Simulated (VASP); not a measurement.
# TmCd (Pm-3m) in VASP: notebook

The runs below take TmCd through single point, with PBEsol.

All numbers are computed with VASP 6.6.1; they aren't measurements. Logs are shortened: lines on timing, memory, paths and dates and some standing lists are left out, and cuts for length are marked.

## Step 1: Starting point

The structure is cubic, space group Pm-3m (No. 221). Conventional cell: a = 3.645 Å, b = 3.645 Å, c = 3.645 Å, α = 90.00°, β = 90.00°, γ = 90.00°. Tm (site symmetry m-3m) has 8 Cd at 3.16 Å as nearest neighbours. Cd (site symmetry m-3m) has 8 Tm at 3.16 Å as nearest neighbours.

## Step 2: Single point, PBEsol, collinear spin, ferromagnetic start

Input file INCAR:

```
SYSTEM = TmCd
ADDGRID  = .False.      
ALGO     = Normal         ! electronic algorithm
EDIFF    = 1E-6           ! SCF threshold, eV
ENCUT    = 450            ! plane-wave cutoff, eV
GGA      = PS             ! functional
ISIF     = 2              ! what is computed and relaxed
ISMEAR   = -1             ! smearing method
ISPIN    = 2              ! spin polarisation
LASPH    = .True.         ! aspherical terms in the spheres
LCHARG   = .False.        ! write CHGCAR
LMAXMIX  = 6              ! l up to which the mixer works
LORBIT   = 11             ! projections on sites
LREAL    = .False.        ! projectors in reciprocal space
LWAVE    = .False.        ! write WAVECAR
MAGMOM   = 2 0            ! initial moments
NELM     = 100            ! most SCF steps
PREC     = Accurate       ! precision mode
SIGMA    = 0.02           ! smearing width, eV
```

Input file KPOINTS:

```
k-points
0
Gamma
  5 5 5
  0 0 0
```

Input file POSCAR:

```
TmCd
1.0
    3.6450000000      0.0000000000      0.0000000000
    0.0000000000      3.6450000000      0.0000000000
    0.0000000000      0.0000000000      3.6450000000
Tm Cd
1 1
Direct
    0.5000000000      0.5000000000      0.5000000000
    0.0000000000      0.0000000000      0.0000000000
```

Potentials or basis: VASP PAW PBE potentials, release 64 (Tm, Cd).

Command:

```console
$ cat potpaw_PBE.64/Tm/POTCAR potpaw_PBE.64/Cd/POTCAR > POTCAR
$ mpirun -np 1 vasp_std > vasp.out
```

OUTCAR:

```text
SYSTEM = TmCd
   EDIFF = 1E-6
   ENCUT = 450
   GGA = PS
   ISIF = 2
   ISMEAR = -1
   ISPIN = 2
   LASPH = .True.
   LORBIT = 11
   LREAL = .False.
   NELM = 100
   PREC = Accurate

 Found     10 irreducible k-points:

 Following reciprocal coordinates:
            Coordinates               Weight
  0.000000  0.000000  0.000000      1.000000
  0.200000  0.000000  0.000000      6.000000
  0.400000  0.000000  0.000000      6.000000
  0.200000  0.200000  0.000000     12.000000
  0.400000  0.200000  0.000000     24.000000
  0.400000  0.400000  0.000000     12.000000
   k-points           NKPTS =     10   k-points in BZ     NKDIM =     10   number of bands    NBANDS=     22
   number of dos      NEDOS =    301   number of ions     NIONS =      2
   total plane-waves  NPLWV =  21952
   dimension x,y,z NGX =    28 NGY =   28 NGZ =   28
   dimension x,y,z NGXF=    56 NGYF=   56 NGZF=   56
   ions per type =               1   1
   NGX,Y,Z   is equivalent  to a cutoff of  12.77, 12.77, 12.77 a.u.
   NGXF,Y,Z  is equivalent  to a cutoff of  25.54, 25.54, 25.54 a.u.
 SYSTEM =  TmCd
   PREC   = accura    normal or accurate (medium, high low for compatibility)
   ISTART =      0    job   : 0-new  1-cont  2-samecut
   ICHARG =      2    charge: 1-file 2-atom 10-const
   ISPIN  =      2    spin polarized calculation?
   LNONCOLLINEAR =      F non collinear calculations
   LSORBIT =      F    spin-orbit coupling
   LASPH  =      T    aspherical Exc in radial PAW
   ENCUT  =  450.0 eV  33.07 Ry    5.75 a.u.   6.30  6.30  6.30*2*pi/ulx,y,z
   NELM   =    100;   NELMIN=  2; NELMDL= -5     # of ELM steps
   EDIFF  = 0.1E-05   stopping-criterion for ELM
   LREAL  =      F    real-space projection
   EDIFFG = 0.1E-04   stopping-criterion for IOM
   NSW    =      0    number of steps for IOM
   IBRION =     -1    ionic relax: 0-MD 1-quasi-New 2-CG
   NFREE  =      0    steps in history (QN), initial steepest desc. (CG)
   ISIF   =      2    stress and relaxation
   ISYM   =      2    0-nonsym 1-usesym 2-fastsym
   POTIM  = 0.5000    time-step for ionic-motion
   TEBEG  =    0.0;   TEEND  =   0.0 temperature during run
   PSTRESS=    0.0 pullay stress
   NELECT =      35.0000    total number of electrons
   NUPDOWN=      -1.0000    fix difference up-down
   EMIN   =  10.00;   EMAX   =-10.00  energy-range for DOS
   EFERMI =   0.00;   METHOD = LEGACY
   ISMEAR =    -1;   SIGMA  =   0.02  broadening in eV -4-tet -1-fermi 0-gaus
   EFERMI_NEDOS =   21; number of points for ismear=-14 and -15
   IALGO  =     38    algorithm
   IMIX   =      4    mixing-type and parameters
     AMIX     =   0.40;   BMIX     =  1.00
     AMIX_MAG =   1.60;   BMIX_MAG =  1.00
  volume/ion in A,a.u.               =      24.21       163.40
  Fermi-wavevector in a.u.,A,eV,Ry     =   1.469152  2.776294 29.366907  2.158407
  Thomas-Fermi vector in A             =   2.584564
   LORBIT       =     11    0 simple, 1 ext, 2 COOP (PROOUT), +10 PAW based schemes
   GGA     = PS    functional components
   LHFCALC =     F    Hartree Fock is set to
   AEXX    =    0.0000 exact exchange contribution
   IVDW    =     0    specifies the selected vdW correction
   LEPSILON=     F    determine dielectric tensor
   LRPA    =     F    only Hartree local field effects (RPA)
 spin polarized calculation
  energy-cutoff  :      450.00
  volume of cell :       48.43
 maximum number of plane-waves:      1059
 NGX is ok and might be reduce to    28
   NGX = 13   NGY = 13   NGZ = 13

 number of electron      35.0000002 magnetization       1.2740569

 Free energy of the ion-electron system (eV)
  ---------------------------------------------------
  ext. energy  EPLUGINS =         0.00000000
  ---------------------------------------------------
  free energy    TOTEN  =        -6.34942283 eV

  energy without entropy =       -6.32776128  energy(sigma->0) =       -6.33859206

 E-fermi :   2.7227     XC(G=0): -11.0776

 val. band max:        2.7162467059   @ k =   0.4000   0.2000   0.0000
 cond. band min:       2.7274144837   @ k =   0.4000   0.4000   0.4000
 fundamental gap:      0.0111677779
 Fermi energy:         2.7227479919

 spin component 1

 k-point     1 :       0.0000    0.0000    0.0000
  band No.  band energies     occupation
      1     -47.7500      1.00000
      2     -20.9094      1.00000
      3     -20.9094      1.00000
      4     -20.9094      1.00000
      5      -6.2749      1.00000
      6      -6.2749      1.00000
[... 14 lines left out ...]
     21       7.6463      0.00000
     22       7.6464      0.00000
[... 102 lines left out ...]
  band No.  band energies     occupation
      1     -47.7347      1.00000
      2     -21.1090      1.00000
      3     -21.1048      1.00000
      4     -20.8697      1.00000
      5      -6.2561      1.00000
      6      -6.1208      1.00000
[... 14 lines left out ...]
     21       6.2534      0.00000
     22       6.7308      0.00000

 [... further k-points ...]

 spin component 2

 k-point     1 :       0.0000    0.0000    0.0000
  band No.  band energies     occupation
      1     -47.2035      1.00000
      2     -20.5311      1.00000
      3     -20.5311      1.00000
      4     -20.5311      1.00000
      5      -6.2776      1.00000
      6      -6.2776      1.00000
[... 14 lines left out ...]
     21       7.6997      0.00000
     22       7.6997      0.00000
[... 102 lines left out ...]
  band No.  band energies     occupation
      1     -47.1874      1.00000
      2     -20.7404      1.00000
      3     -20.7359      1.00000
      4     -20.4895      1.00000
      5      -6.2562      1.00000
      6      -6.1233      1.00000
[... 14 lines left out ...]
     21       6.3487      0.00000
     22       6.8397      0.00000

 [... further k-points ...]
[... 5 lines left out ...]
  --------------------------------------------------------------------------------------
  -------------------------------------------------------------------------------------
  Total        0.3497563      0.3497563      0.3497563      0.0000000     -0.0000000      0.0000000
  in kB       11.5713380     11.5713380     11.5713380      0.0000000     -0.0000000      0.0000000
  external PRESSURE =      11.5713380 kB  Pullay stress =       0.0000000 kB

 VOLUME and BASIS-vectors are now :
 -----------------------------------------------------------------------------
  energy-cutoff  :      450.00
  volume of cell :       48.43
      direct lattice vectors                 reciprocal lattice vectors
     3.645000000  0.000000000  0.000000000     0.274348422  0.000000000  0.000000000
     0.000000000  3.645000000  0.000000000     0.000000000  0.274348422  0.000000000
     0.000000000  0.000000000  3.645000000     0.000000000  0.000000000  0.274348422

 POSITION                                       TOTAL-FORCE (eV/Angst)
 -----------------------------------------------------------------------------------
      1.82250      1.82250      1.82250         0.000000      0.000000      0.000000
      0.00000      0.00000      0.00000         0.000000      0.000000      0.000000
 -----------------------------------------------------------------------------------
    total drift:                                0.000000      0.000000      0.000000

  FREE ENERGIE OF THE ION-ELECTRON SYSTEM (eV)
  ---------------------------------------------------
  free  energy   TOTEN  =        -6.3494228330 eV

  energy  without entropy=       -6.3277612803  energy(sigma->0) =       -6.33859206

 total charge

# of ion       s       p       d       f       tot
--------------------------------------------------
    1        2.160   5.988   0.372  12.530  21.050
    2        0.619   0.375   9.421   0.000  10.415
--------------------------------------------------
tot          2.779   6.363   9.793  12.530  31.465

 magnetization (x)

# of ion       s       p       d       f       tot
--------------------------------------------------
    1        0.002  -0.008  -0.003   1.270   1.261
    2       -0.003   0.004  -0.004   0.000  -0.003
--------------------------------------------------
tot         -0.001  -0.004  -0.007   1.270   1.258
```

It took 21 s on 1 thread of Intel Xeon 6975P-C (Granite Rapids), shared host; peak memory 0.18 GiB.

These settings aren't checked as converged: the numbers below hold their error.

What came out:

```yaml
Free_energy: -6.3494 eV
Pressure: 1.2 GPa
Band_gap_on_the_k_mesh: none (metal or under the smearing width)
Net_moment: 1.27 μB per cell
Site_moments: Tm +1.26; Cd -0.00 μB
Valence_electrons_inside_the_program's_atomic_spheres: Tm 21.05; Cd 10.41
```

Caveat: the magnetic or orbital state may not be the lowest; the PAW data sets were made with another functional, which shifts forces and pressure a little; spin-orbit coupling is left out, which moves the levels of the heavy elements; without U or exact exchange the f levels are misplaced, which can shift volumes.

## Step 3: Single point, PBEsol, collinear spin, ferromagnetic start

INCAR is that of step 2.

KPOINTS is that of step 2.

Input file POSCAR:

```
TmCd
1.0
    3.6450000000      0.0000000000      0.0000000000
    0.0000000000      3.6450000000      0.0000000000
    0.0000000000      0.0000000000      3.6450000000
Tm Cd
1 1
Direct
    0.5373250000      0.4986990000      0.4883390000
   -0.0083900000      0.0003510000     -0.0128780000
```

Potentials or basis: VASP PAW PBE potentials, release 64 (Tm, Cd).

Command:

```console
$ cat potpaw_PBE.64/Tm/POTCAR potpaw_PBE.64/Cd/POTCAR > POTCAR
$ mpirun -np 1 vasp_std > vasp.out
```

Run time: 2.9 min. Hardware: 1 thread of Intel Xeon 6975P-C (Granite Rapids), shared host; peak memory 0.26 GiB.

These settings aren't checked as converged: the numbers below hold their error.

What came out:

* Free energy: -6.2979 eV
* Pressure: 2.0 GPa
* Largest force: 0.617 eV/Å
* Band gap on the k mesh: none (metal or under the smearing width)
* Net moment: 1.27 μB per cell
* Site moments: Tm +1.26; Cd -0.00 μB
* Valence electrons inside the program's atomic spheres: Tm 21.06; Cd 10.42

Caveat: the magnetic or orbital state may not be the lowest; the PAW data sets were made with another functional, which shifts forces and pressure a little; spin-orbit coupling is left out, which moves the levels of the heavy elements; without U or exact exchange the f levels are misplaced, which can shift volumes.

## Step 4: Single point, PBEsol, collinear spin, ferromagnetic start

INCAR: that of step 3 with these lines changed.

```diff
@@ -17,3 +17,3 @@
 NELM     = 100            ! most SCF steps
-PREC     = Accurate       ! precision mode
-SIGMA    = 0.02           ! smearing width, eV
+PREC     = Low            ! precision mode
+SIGMA    = 0.2            ! smearing width, eV
```

KPOINTS is that of step 3.

Input file POSCAR:

```
TmCd
1.0
    3.6450000000      0.0000000000      0.0000000000
    0.0000000000      3.6450000000      0.0000000000
    0.0000000000      0.0000000000      3.6450000000
Tm Cd
1 1
Direct
    0.5000000000      0.5000000000      0.5000000000
    0.0000000000      0.0000000000      0.0000000000
```

Command:

```console
$ cat potpaw_PBE.64/Tm/POTCAR potpaw_PBE.64/Cd/POTCAR > POTCAR
$ mpirun -np 1 vasp_std > vasp.out
```

Wall time 10 s (1 thread of Intel Xeon 6975P-C (Granite Rapids), shared host); peak memory 0.13 GiB.

These settings aren't checked as converged: the numbers below hold their error.

What came out:

| Quantity | Value |
| --- | --- |
| Free energy | -6.8340 eV |
| Pressure | 2.1 GPa |
| Band gap on the k mesh | none (metal or under the smearing width) |
| Net moment | 1.29 μB per cell |
| Site moments | Tm +1.28; Cd -0.00 μB |
| Valence electrons inside the program's atomic spheres | Tm 21.04; Cd 10.41 |

Caveat: the magnetic or orbital state may not be the lowest; the PAW data sets were made with another functional, which shifts forces and pressure a little; spin-orbit coupling is left out, which moves the levels of the heavy elements; without U or exact exchange the f levels are misplaced, which can shift volumes.

## Step 5: For comparison

An earlier run on the cell as given: functional PBE; potentials or basis VASP PAW PBE potentials, release 64 (Tm, Cd); cutoff 520 eV; k mesh 7 × 7 × 7; occupations fermi-dirac, width 0.05 eV; collinear spin, ferromagnetic start; starting moments [2.0, 0.0] μB.

* Pressure: 5.8 GPa
* Band gap on the k mesh: none (metal or under the smearing width)
* Net moment: 1.35 μB per cell
* Site moments: Tm +1.33; Cd -0.00 μB
* Valence electrons inside the program's atomic spheres: Tm 21.05; Cd 10.42
